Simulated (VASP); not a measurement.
# CrPbO3 (Pm-3m) in VASP: single point with PBEsol

Aim: the single point of CrPbO3 with PBEsol.

All numbers are computed with VASP 6.6.1; they aren't measurements. Logs are shortened: lines on timing, memory, paths and dates and some standing lists are left out, and cuts for length are marked.

### 1 The cell of the first run

It takes space group Pm-3m (No. 221, cubic). Conventional cell: a = 3.917 Å, b = 3.917 Å, c = 3.917 Å, α = 90.00°, β = 90.00°, γ = 90.00°. Within 2.6 Å of Cr (site symmetry m-3m) lie 6 O at 1.96 Å. Pb (site symmetry m-3m) has 12 O at 2.77 Å and 8 Cr at 3.39 Å within 3.7 Å. O (site symmetry 4/mmm) has 2 Cr at 1.96 Å within 2.6 Å.

### 2 Single point, PBEsol, collinear spin, ferromagnetic start

The input, INCAR:

```
SYSTEM = CrPbO3
PREC = Accurate ; ENCUT = 600
EDIFF = 1E-6 ; ISMEAR = -1
SIGMA = 0.05 ; LREAL = .FALSE.
LASPH = .TRUE. ; NELM = 200
ALGO = Normal ; ISIF = 2
LWAVE = .FALSE. ; LCHARG = .TRUE.
ISPIN = 2 ; MAGMOM = 2.1 0 0 0 0
LORBIT = 11 ; LMAXMIX = 4
GGA = PS ; LELF = .TRUE.
LVHAR = .TRUE. ; NBANDS = 34
GGA_COMPAT = .FALSE.
```

The input, KPOINTS:

```
regular mesh
0
G
  7 7 7
  0 0 0
```

The input, POSCAR:

```
CrPbO3
1.0
    3.9170570000      0.0000000000      0.0000000000
    0.0000000000      3.9170570000      0.0000000000
    0.0000000000      0.0000000000      3.9170570000
Cr Pb O
1 1 3
Direct
    0.0000000000      0.0000000000      0.0000000000
    0.5000000000      0.5000000000      0.5000000000
    0.0000000000      0.0000000000      0.5000000000
    0.0000000000      0.5000000000      0.0000000000
    0.5000000000      0.0000000000      0.0000000000
```

Potentials or basis: VASP PAW PBE potentials, release 64 (Cr_pv, Pb_d, O).

On the command line:

```console
> cat potpaw_PBE.64/Cr_pv/POTCAR potpaw_PBE.64/Pb_d/POTCAR potpaw_PBE.64/O/POTCAR > POTCAR
> mpirun -np 1 vasp_std > vasp.out
```

OUTCAR:

```text
SYSTEM = CrPbO3
   PREC = Accurate
   ENCUT = 600
   EDIFF = 1E-6
   ISMEAR = -1
   LREAL = .FALSE.
   LASPH = .TRUE.
   NELM = 200
   ISIF = 2
   ISPIN = 2
   LORBIT = 11
   GGA = PS

 ion  position               nearest neighbor table
   1  0.000  0.000  0.000-   3 1.96   4 1.96   5 1.96   3 1.96   4 1.96   5 1.96   2 3.39   2 3.39
                             2 3.39   2 3.39   2 3.39   2 3.39   2 3.39   2 3.39
   2  0.500  0.500  0.500-   3 2.77   4 2.77   5 2.77   4 2.77   5 2.77   3 2.77   5 2.77   5 2.77
                             3 2.77   4 2.77   4 2.77   3 2.77   1 3.39   1 3.39   1 3.39   1 3.39
   3  0.000  0.000  0.500-   1 1.96   1 1.96   2 2.77   2 2.77   2 2.77   2 2.77
   4  0.000  0.500  0.000-   1 1.96   1 1.96   2 2.77   2 2.77   2 2.77   2 2.77
   5  0.500  0.000  0.000-   1 1.96   1 1.96   2 2.77   2 2.77   2 2.77   2 2.77

  LATTYP: Found a simple cubic cell.
 ALAT       =     3.9170570000

  Lattice vectors:

 A1 = (   3.9170570000,   0.0000000000,   0.0000000000)
 A2 = (   0.0000000000,   3.9170570000,   0.0000000000)
 A3 = (   0.0000000000,   0.0000000000,   3.9170570000)

Analysis of symmetry for initial positions (statically):
=====================================================================
 Subroutine PRICEL returns:
 Original cell was already a primitive cell.

 Routine SETGRP: Setting up the symmetry group for a
 simple cubic supercell.

 Subroutine GETGRP returns: Found 48 space group operations
 (whereof 48 operations were pure point group operations)
 out of a pool of 48 trial point group operations.

The static configuration has the point symmetry O_h .

Analysis of symmetry for dynamics (positions and initial velocities):
=====================================================================
 Subroutine PRICEL returns:
 Original cell was already a primitive cell.

 Routine SETGRP: Setting up the symmetry group for a
 simple cubic supercell.

 Subroutine GETGRP returns: Found 48 space group operations
 (whereof 48 operations were pure point group operations)
 out of a pool of 48 trial point group operations.

The dynamic configuration has the point symmetry O_h .

Analysis of structural, dynamic, and magnetic symmetry:
=====================================================================
 Subroutine PRICEL returns:
 Original cell was already a primitive cell.

 Routine SETGRP: Setting up the symmetry group for a
 simple cubic supercell.

 Subroutine GETGRP returns: Found 48 space group operations
 (whereof 48 operations were pure point group operations)
 out of a pool of 48 trial point group operations.

The overall configuration has the point symmetry O_h .
[... 131 lines left out ...]
 spin polarized calculation
  energy-cutoff  :      600.00
  volume of cell :       60.10
 maximum number of plane-waves:      2021
 NGX is ok and might be reduce to    32
   NGX = 15   NGY = 15   NGZ = 15

 number of electron      43.9999982 magnetization       1.9997534

 Free energy of the ion-electron system (eV)
  ---------------------------------------------------
  ext. energy  EPLUGINS =         0.00000000
  ---------------------------------------------------
  free energy    TOTEN  =       -37.58749104 eV

  energy without entropy =      -37.55741024  energy(sigma->0) =      -37.57245064

 E-fermi :   6.6608     XC(G=0): -11.9524

 val. band max:        6.6574082947   @ k =   0.4286   0.1429   0.0000
 cond. band min:       6.6608673352   @ k =   0.4286   0.4286   0.1429
 fundamental gap:      0.0034590405
 Fermi energy:         6.6607519756

 spin component 1

 k-point     1 :       0.0000    0.0000    0.0000
  band No.  band energies     occupation
      1     -38.1489      1.00000
      2     -38.1489      1.00000
      3     -38.1489      1.00000
      4     -12.2669      1.00000
      5     -10.8526      1.00000
      6     -10.8526      1.00000
[... 729 lines left out ...]
     33      17.2979      0.00000
     34      20.9055      0.00000
 Fermi energy:         6.6607519756

 spin component 2

 k-point     1 :       0.0000    0.0000    0.0000
  band No.  band energies     occupation
      1     -36.0399      1.00000
      2     -36.0399      1.00000
      3     -36.0399      1.00000
      4     -12.2546      1.00000
      5     -10.8605      1.00000
      6     -10.8605      1.00000
[... 729 lines left out ...]
     33      17.5870      0.00000
     34      21.1824      0.00000

------------------------ aborting loop because EDIFF is reached ----------------------------------------

  FORCE on cell =-STRESS in cart. coord.  units (eV):
  Direction    XX          YY          ZZ          XY          YZ          ZX
  --------------------------------------------------------------------------------------
  -------------------------------------------------------------------------------------
  Total       -4.4159630     -4.4159630     -4.4159630     -0.0000000     -0.0000000      0.0000000
  in kB     -117.7216482   -117.7216482   -117.7216482     -0.0000000     -0.0000000      0.0000000
  external PRESSURE =    -117.7216482 kB  Pullay stress =       0.0000000 kB

 VOLUME and BASIS-vectors are now :
 -----------------------------------------------------------------------------
  energy-cutoff  :      600.00
  volume of cell :       60.10
      direct lattice vectors                 reciprocal lattice vectors
     3.917057000  0.000000000  0.000000000     0.255293706  0.000000000  0.000000000
     0.000000000  3.917057000  0.000000000     0.000000000  0.255293706  0.000000000
     0.000000000  0.000000000  3.917057000     0.000000000  0.000000000  0.255293706

 POSITION                                       TOTAL-FORCE (eV/Angst)
 -----------------------------------------------------------------------------------
      0.00000      0.00000      0.00000         0.000000      0.000000      0.000000
      1.95853      1.95853      1.95853         0.000000      0.000000      0.000000
      0.00000      0.00000      1.95853         0.000000      0.000000      0.000000
      0.00000      1.95853      0.00000         0.000000      0.000000      0.000000
      1.95853      0.00000      0.00000         0.000000      0.000000      0.000000
 -----------------------------------------------------------------------------------
    total drift:                                0.000000      0.000000     -0.000000

  FREE ENERGIE OF THE ION-ELECTRON SYSTEM (eV)
  ---------------------------------------------------
  free  energy   TOTEN  =       -37.5874910448 eV

  energy  without entropy=      -37.5574102398  energy(sigma->0) =      -37.57245064

 total charge

# of ion       s       p       d       tot
------------------------------------------
    1        0.316   6.390   3.969  10.676
    2        1.503   0.358   9.862  11.723
    3        1.562   3.385   0.000   4.947
    4        1.562   3.385   0.000   4.947
    5        1.562   3.385   0.000   4.947
--------------------------------------------------
tot          6.505  16.904  13.831  37.240

 magnetization (x)

# of ion       s       p       d       tot
------------------------------------------
    1        0.007   0.012   1.968   1.988
    2       -0.022   0.014  -0.000  -0.008
    3       -0.001  -0.026   0.000  -0.027
    4       -0.001  -0.026   0.000  -0.027
    5       -0.001  -0.026   0.000  -0.027
--------------------------------------------------
tot         -0.017  -0.051   1.968   1.899
```

OSZICAR:

```text
N       E                     dE             d eps       ncg     rms          rms(c)
DAV:   1     0.558780261016E+03    0.55878E+03   -0.24027E+04  2722   0.171E+03
DAV:   2     0.135925232863E+02   -0.54519E+03   -0.50127E+03  2842   0.469E+02
DAV:   3    -0.454239672399E+02   -0.59016E+02   -0.56703E+02  3228   0.164E+02
DAV:   4    -0.475883166420E+02   -0.21643E+01   -0.21516E+01  3254   0.320E+01
DAV:   5    -0.476466054795E+02   -0.58289E-01   -0.58225E-01  3424   0.577E+00    0.285E+01
DAV:   6    -0.505280014503E+02   -0.28814E+01   -0.11160E+02  3214   0.633E+01    0.525E+01
DAV:   7    -0.390544658023E+02    0.11474E+02   -0.11375E+02  2946   0.813E+01    0.114E+01
DAV:   8    -0.378684718924E+02    0.11860E+01   -0.40876E+00  3062   0.136E+01    0.535E+00
DAV:   9    -0.375952532547E+02    0.27322E+00   -0.89080E-01  3184   0.627E+00    0.252E+00
DAV:  10    -0.375942080681E+02    0.10452E-02   -0.11087E-01  3384   0.217E+00    0.118E+00
DAV:  11    -0.375882168354E+02    0.59912E-02   -0.52077E-02  3238   0.166E+00    0.440E-01
DAV:  12    -0.375878979891E+02    0.31885E-03   -0.39732E-03  3614   0.577E-01    0.324E-01
DAV:  13    -0.375874740339E+02    0.42396E-03   -0.32456E-03  3658   0.448E-01    0.105E-01
DAV:  14    -0.375874906389E+02   -0.16605E-04   -0.19726E-04  3206   0.866E-02    0.408E-02
DAV:  15    -0.375874903423E+02    0.29663E-06   -0.42317E-05  3788   0.583E-02    0.136E-02
DAV:  16    -0.375874916926E+02   -0.13503E-05   -0.51959E-06  2508   0.165E-02    0.812E-03
DAV:  17    -0.375874910448E+02    0.64778E-06   -0.56876E-06  2560   0.206E-02
   1 F= -.37587491E+02 E0= -.37572451E+02  d E =-.300808E-01  mag=     1.9998
```

stdout:

```text
POSCAR found type information on POSCAR CrPbO
 POSCAR found :  3 types and       5 ions
 scaLAPACK will be used
 -----------------------------------------------------------------------------
|                                                                             |
|                                                                             |
|     You enforced a specific xc type in the INCAR file but a different       |
|     I HOPE YOU KNOW WHAT YOU ARE DOING!                                     |
|                                                                             |
 -----------------------------------------------------------------------------

 LDA part: xc-table for (Slater+PW92), standard interpolation
 POSCAR, INCAR and KPOINTS ok, starting setup
 FFT: planning ... GRIDC
 FFT: planning ... GRID_SOFT
 FFT: planning ... GRID
 WAVECAR not read
 entering main loop
```

It took 83 s on 1 thread of Intel Xeon 8481C, shared host; peak memory 0.25 GiB.

What came out:

```
Free energy                                           : -37.5875 eV
Pressure                                              : -11.8 GPa
Band gap on the k mesh                                : zero (filled and empty bands overlap)
Net moment                                            : 2.00 μB per cell
Site moments                                          : Cr +1.99; Pb -0.01; O -0.03 μB
Valence electrons inside the program's atomic spheres : Cr 10.68; Pb 11.72; O 4.95
```

Caveat: the cell stands under tension; the PAW data sets were made with another functional, which shifts forces and pressure a little; spin-orbit coupling is left out, which moves the levels of the heavy elements; a cell with one magnetic atom can't hold antiferromagnetic order, which such compounds often take; semilocal functionals often make such compounds metallic where correlation or magnetic order opens a gap, which also shifts bond lengths. With open d or f shells a metallic result of PBEsol can be an artefact of self-interaction; +U or a hybrid may open a gap.
